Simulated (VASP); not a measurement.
# InTe2 in VASP: reference runs

Reference runs on InTe2: the cell as given.

All numbers are computed with VASP 6.6.1; they aren't measurements. Logs are shortened: lines on timing, memory, paths and dates and some standing lists are left out, and cuts for length are marked.

### 1 The cell of the first run

The cell holds a slab with vacuum, 6 atoms: a = 4.474 Å, b = 6.449 Å, c = 21.707 Å, α = 90.00°, β = 90.00°, γ = 90.00°.

### 2 Single point, PBE (the (0 1 0) slab of In2Te3, cut from the database cell, not relaxed)

The input, INCAR:

```
PREC = Accurate
ENCUT = 520
EDIFF = 1E-7
ISMEAR = -1
SIGMA = 0.05
LREAL = F
LASPH = T
NELM = 100
ALGO = Normal
ISIF = 2
LWAVE = F
LCHARG = F
LDIPOL = T
IDIPOL = 3
DIPOL = 0.5 0.5 0.500
GGA = PE
NBANDS = 34
```

The input, KPOINTS:

```
regular mesh
0
Gamma
  6 4 1
```

The input, POSCAR:

```
InTe2
1.0
    4.4741830000      0.0000000000      0.0000000000
    0.0000000000      6.4487166250      0.0000000000
    0.0000000000      0.0000000000     21.7067840950
Te In
4 2
Direct
    0.5000000000      0.4731835000      0.3455141014
    0.0000000000      0.0234335000      0.4397192934
    0.5000000000      0.5234335000      0.5602807066
    0.0000000000      0.9731835000      0.6544858986
    0.5000000000      0.7400540000      0.4451927288
    0.0000000000      0.2400540000      0.5548072712
```

Potentials or basis: VASP PAW PBE potentials, release 64 (Te, In_d).

On the command line:

```
$ cat potpaw_PBE.64/Te/POTCAR potpaw_PBE.64/In_d/POTCAR > POTCAR
$ mpirun -np 1 vasp_std > vasp.out
```

OUTCAR:

```text
PREC = Accurate
   ENCUT = 520
   EDIFF = 1E-7
   ISMEAR = -1
   LREAL = F
   LASPH = T
   NELM = 100
   ISIF = 2
   GGA = PE

 ion  position               nearest neighbor table
   1  0.500  0.473  0.346-   5 2.76
   2  0.000  0.023  0.440-   6 2.86   5 2.89   5 2.89
   3  0.500  0.523  0.560-   5 2.86   6 2.89   6 2.89
   4  0.000  0.973  0.654-   6 2.76
   5  0.500  0.740  0.445-   1 2.76   3 2.86   2 2.89   2 2.89
   6  0.000  0.240  0.555-   4 2.76   2 2.86   3 2.89   3 2.89

  LATTYP: Found a simple orthorhombic cell.
 ALAT       =     4.4741830000
 B/A-ratio  =     1.4413171354
 C/A-ratio  =     4.8515637592

  Lattice vectors:

 A1 = (   4.4741830000,   0.0000000000,   0.0000000000)
 A2 = (   0.0000000000,   6.4487166250,   0.0000000000)
 A3 = (   0.0000000000,   0.0000000000,  21.7067840950)

Analysis of symmetry for initial positions (statically):
=====================================================================
 Subroutine PRICEL returns:
 Original cell was already a primitive cell.

 Routine SETGRP: Setting up the symmetry group for a
 simple orthorhombic supercell.

 Subroutine GETGRP returns: Found  4 space group operations
 (whereof  2 operations were pure point group operations)
 out of a pool of  8 trial point group operations.

The static configuration has the point symmetry C_1h.
 The point group associated with its full space group is C_2v.

Analysis of symmetry for dynamics (positions and initial velocities):
=====================================================================
 Subroutine PRICEL returns:
 Original cell was already a primitive cell.

 Routine SETGRP: Setting up the symmetry group for a
 simple orthorhombic supercell.

 Subroutine GETGRP returns: Found  4 space group operations
 (whereof  2 operations were pure point group operations)
 out of a pool of  8 trial point group operations.

The dynamic configuration has the point symmetry C_1h.
 The point group associated with its full space group is C_2v.

 Subroutine INISYM returns: Found  4 space group operations
 (whereof  2 operations are pure point group operations),
 and found     1 'primitive' translations

----------------------------------------------------------------------------------------

                                     Primitive cell

  volume of cell :     626.3002

  direct lattice vectors                    reciprocal lattice vectors
     4.474183000  0.000000000  0.000000000     0.223504492  0.000000000  0.000000000
     0.000000000  6.448716625  0.000000000     0.000000000  0.155069614  0.000000000
     0.000000000  0.000000000 21.706784095     0.000000000  0.000000000  0.046068547

  length of vectors
     4.474183000  6.448716625 21.706784095     0.223504492  0.155069614  0.046068547

  position of ions in fractional coordinates (direct lattice)
     0.500000000  0.473183500  0.345514101
     0.000000000  0.023433500  0.439719293
     0.500000000  0.523433500  0.560280707
     0.000000000  0.973183500  0.654485899
     0.500000000  0.740054000  0.445192729
     0.000000000  0.240054000  0.554807271

  ion indices of the primitive-cell ions
   primitive index   ion index
                 1           1
                 2           2
                 3           3
                 4           4
                 5           5
                 6           6

----------------------------------------------------------------------------------------

 KPOINTS: regular mesh

Automatic generation of k-mesh.
 Grid dimensions read from file:
 generate k-points for:    6    4    1

 Generating k-lattice:

  Cartesian coordinates                     Fractional coordinates (reciprocal lattice)
     0.037250749  0.000000000  0.000000000     0.166666667  0.000000000  0.000000000
     0.000000000  0.038767404  0.000000000     0.000000000  0.250000000  0.000000000
     0.000000000  0.000000000  0.046068547     0.000000000  0.000000000  1.000000000

  Length of vectors
     0.037250749  0.038767404  0.046068547

  Shift w.r.t. Gamma in fractional coordinates (k-lattice)
     0.000000000  0.000000000  0.000000000

 Subroutine IBZKPT returns following result:
 ===========================================

 Found     12 irreducible k-points:

 Following reciprocal coordinates:
            Coordinates               Weight
  0.000000  0.000000  0.000000      1.000000
  0.166667  0.000000  0.000000      2.000000
  0.333333  0.000000  0.000000      2.000000
  0.500000  0.000000  0.000000      1.000000
  0.000000  0.250000  0.000000      2.000000
  0.166667  0.250000  0.000000      4.000000
  0.333333  0.250000  0.000000      4.000000
  0.500000  0.250000  0.000000      2.000000
  0.000000  0.500000  0.000000      1.000000
  0.166667  0.500000  0.000000      2.000000
  0.333333  0.500000  0.000000      2.000000
  0.500000  0.500000  0.000000      1.000000
   k-points           NKPTS =     12   k-points in BZ     NKDIM =     12   number of bands    NBANDS=     34
   number of dos      NEDOS =    301   number of ions     NIONS =      6
   total plane-waves  NPLWV = 279936
   dimension x,y,z NGX =    36 NGY =   48 NGZ =  162
   dimension x,y,z NGXF=    72 NGYF=   96 NGZF=  324
   ions per type =               4   2
   NGX,Y,Z   is equivalent  to a cutoff of  13.38, 12.37, 12.41 a.u.
   NGXF,Y,Z  is equivalent  to a cutoff of  26.75, 24.75, 24.81 a.u.
 SYSTEM =  unknown system
   PREC   = accura    normal or accurate (medium, high low for compatibility)
   ISTART =      0    job   : 0-new  1-cont  2-samecut
   ICHARG =      2    charge: 1-file 2-atom 10-const
   ISPIN  =      1    spin polarized calculation?
   LNONCOLLINEAR =      F non collinear calculations
   LSORBIT =      F    spin-orbit coupling
   LASPH  =      T    aspherical Exc in radial PAW
   ENCUT  =  520.0 eV  38.22 Ry    6.18 a.u.   8.32 11.99 40.36*2*pi/ulx,y,z
   NELM   =    100;   NELMIN=  2; NELMDL= -5     # of ELM steps
   EDIFF  = 0.1E-06   stopping-criterion for ELM
   LREAL  =      F    real-space projection
   EDIFFG = 0.1E-05   stopping-criterion for IOM
   NSW    =      0    number of steps for IOM
   IBRION =     -1    ionic relax: 0-MD 1-quasi-New 2-CG
   NFREE  =      0    steps in history (QN), initial steepest desc. (CG)
   ISIF   =      2    stress and relaxation
   ISYM   =      2    0-nonsym 1-usesym 2-fastsym
   POTIM  = 0.5000    time-step for ionic-motion
   TEBEG  =    0.0;   TEEND  =   0.0 temperature during run
   PSTRESS=    0.0 pullay stress
   NELECT =      50.0000    total number of electrons
   NUPDOWN=      -1.0000    fix difference up-down
   EMIN   =  10.00;   EMAX   =-10.00  energy-range for DOS
   EFERMI =   0.00;   METHOD = LEGACY
   ISMEAR =    -1;   SIGMA  =   0.05  broadening in eV -4-tet -1-fermi 0-gaus
   EFERMI_NEDOS =   21; number of points for ismear=-14 and -15
   IALGO  =     38    algorithm
   IMIX   =      4    mixing-type and parameters
     AMIX     =   0.40;   BMIX     =  1.00
     AMIX_MAG =   1.60;   BMIX_MAG =  1.00
  volume/ion in A,a.u.               =     104.38       704.41
  Fermi-wavevector in a.u.,A,eV,Ry     =   0.704916  1.332098  6.760823  0.496906
  Thomas-Fermi vector in A             =   1.790287
   LORBIT       =      0    0 simple, 1 ext, 2 COOP (PROOUT), +10 PAW based schemes
   GGA     = PE    functional components
   LHFCALC =     F    Hartree Fock is set to
   AEXX    =    0.0000 exact exchange contribution
   IVDW    =     0    specifies the selected vdW correction
   LEPSILON=     F    determine dielectric tensor
   LRPA    =     F    only Hartree local field effects (RPA)
 non-spin polarized calculation
  energy-cutoff  :      520.00
  volume of cell :      626.30
 maximum number of plane-waves:     16915
 NGX is ok and might be reduce to    36
   NGX = 17   NGY = 23   NGZ = 81

 number of electron      50.0000006 magnetization

 dipolmoment           0.000000      0.000000      0.000000 electrons x Angstroem

 Free energy of the ion-electron system (eV)
  ---------------------------------------------------
  ext. energy  EPLUGINS =         0.00000000
  ---------------------------------------------------
  free energy    TOTEN  =       -17.32869533 eV

  energy without entropy =      -17.24819351  energy(sigma->0) =      -17.28844442

 E-fermi :  -2.2571     XC(G=0):  -3.6995

 val. band max:       -2.2718780612   @ k =   0.0000   0.2500   0.0000
 cond. band min:      -2.2012930007   @ k =   0.1667   0.2500   0.0000
 fundamental gap:      0.0705850604
 Fermi energy:        -2.2570533848

 k-point     1 :       0.0000    0.0000    0.0000
  band No.  band energies     occupation
      1     -16.6271      2.00000
      2     -16.5758      2.00000
      3     -16.5655      2.00000
      4     -16.5520      2.00000
      5     -16.5423      2.00000
      6     -16.5328      2.00000
[... 26 lines left out ...]
     33       2.9510      0.00000
     34       3.0742      0.00000

 k-point     2 :       0.1667    0.0000    0.0000
  band No.  band energies     occupation
      1     -16.6280      2.00000
      2     -16.5867      2.00000
      3     -16.5632      2.00000
      4     -16.5526      2.00000
      5     -16.5380      2.00000
      6     -16.5342      2.00000
[... 26 lines left out ...]
     33       2.8492      0.00000
     34       2.9444      0.00000

 k-point     3 :       0.3333    0.0000    0.0000
  band No.  band energies     occupation
      1     -16.6327      2.00000
      2     -16.6131      2.00000
      3     -16.5561      2.00000
      4     -16.5476      2.00000
      5     -16.5337      2.00000
      6     -16.5336      2.00000
[... 26 lines left out ...]
     33       3.0603      0.00000
     34       3.1888      0.00000
[... 260 lines left out ...]
 k-point    11 :       0.3333    0.5000    0.0000
  band No.  band energies     occupation
      1     -16.6192      2.00000
      2     -16.6192      2.00000
      3     -16.5540      2.00000
      4     -16.5540      2.00000
      5     -16.5388      2.00000
      6     -16.5388      2.00000
[... 26 lines left out ...]
     33       3.0056      0.00000
     34       3.0056      0.00000

 k-point    12 :       0.5000    0.5000    0.0000
  band No.  band energies     occupation
      1     -16.6276      2.00000
      2     -16.6276      2.00000
      3     -16.5532      2.00000
      4     -16.5532      2.00000
      5     -16.5349      2.00000
      6     -16.5349      2.00000
[... 26 lines left out ...]
     33       2.9763      0.00000
     34       2.9763      0.00000

------------------------ aborting loop because EDIFF is reached ----------------------------------------

 vacuum level on the upper side and lower side of the slab       (xc-potential included)        -0.063        -0.063

  FORCE on cell =-STRESS in cart. coord.  units (eV):
  Direction    XX          YY          ZZ          XY          YZ          ZX
  --------------------------------------------------------------------------------------
  -------------------------------------------------------------------------------------
  Total       -3.8536980     -1.8110014     -0.2709110      0.0000000      0.0000000      0.0000000
  in kB       -9.8583843     -4.6328350     -0.6930341      0.0000000      0.0000000      0.0000000
  external PRESSURE =      -5.0614178 kB  Pullay stress =       0.0000000 kB

 VOLUME and BASIS-vectors are now :
 -----------------------------------------------------------------------------
  energy-cutoff  :      520.00
  volume of cell :      626.30
      direct lattice vectors                 reciprocal lattice vectors
     4.474183000  0.000000000  0.000000000     0.223504492  0.000000000  0.000000000
     0.000000000  6.448716625  0.000000000     0.000000000  0.155069614  0.000000000
     0.000000000  0.000000000 21.706784095     0.000000000  0.000000000  0.046068547

 POSITION                                       TOTAL-FORCE (eV/Angst)
 -----------------------------------------------------------------------------------
      2.23709      3.05143      7.50000         0.000000      0.019070      0.226388
      0.00000      0.15112      9.54489         0.000000      0.135626     -0.309769
      2.23709      3.37547     12.16189         0.000000      0.135626      0.309769
      0.00000      6.27578     14.20678         0.000000      0.019070     -0.226388
      2.23709      4.77240      9.66370         0.000000     -0.154696     -0.194940
      0.00000      1.54804     12.04308         0.000000     -0.154696      0.194940
 -----------------------------------------------------------------------------------
    total drift:                                0.000000     -0.000831      0.000001

  FREE ENERGIE OF THE ION-ELECTRON SYSTEM (eV)
  ---------------------------------------------------
  free  energy   TOTEN  =       -17.3286953334 eV

  energy  without entropy=      -17.2481935134  energy(sigma->0) =      -17.28844442

 vacuum level on the upper side and lower side of the slab         3.347         3.347
```

Run time: 6.9 min. Hardware: 1 thread of Intel Xeon Platinum 8375C at 2.90GHz (Ice Lake), shared host; peak memory 0.7 GiB.

Results:

- Free energy: -17.3287 eV
- Largest force: 0.338 eV/Å
- Band gap on the k mesh: none (metal or under the smearing width)

Forces on the atoms (eV/Å):
```
Te   0.000  0.019  0.226
Te   0.000  0.136 -0.310
Te   0.000  0.136  0.310
Te   0.000  0.019 -0.226
In   0.000 -0.155 -0.195
In   0.000 -0.155  0.195
```

The run has no spin-orbit coupling, so splittings on Te are missing.
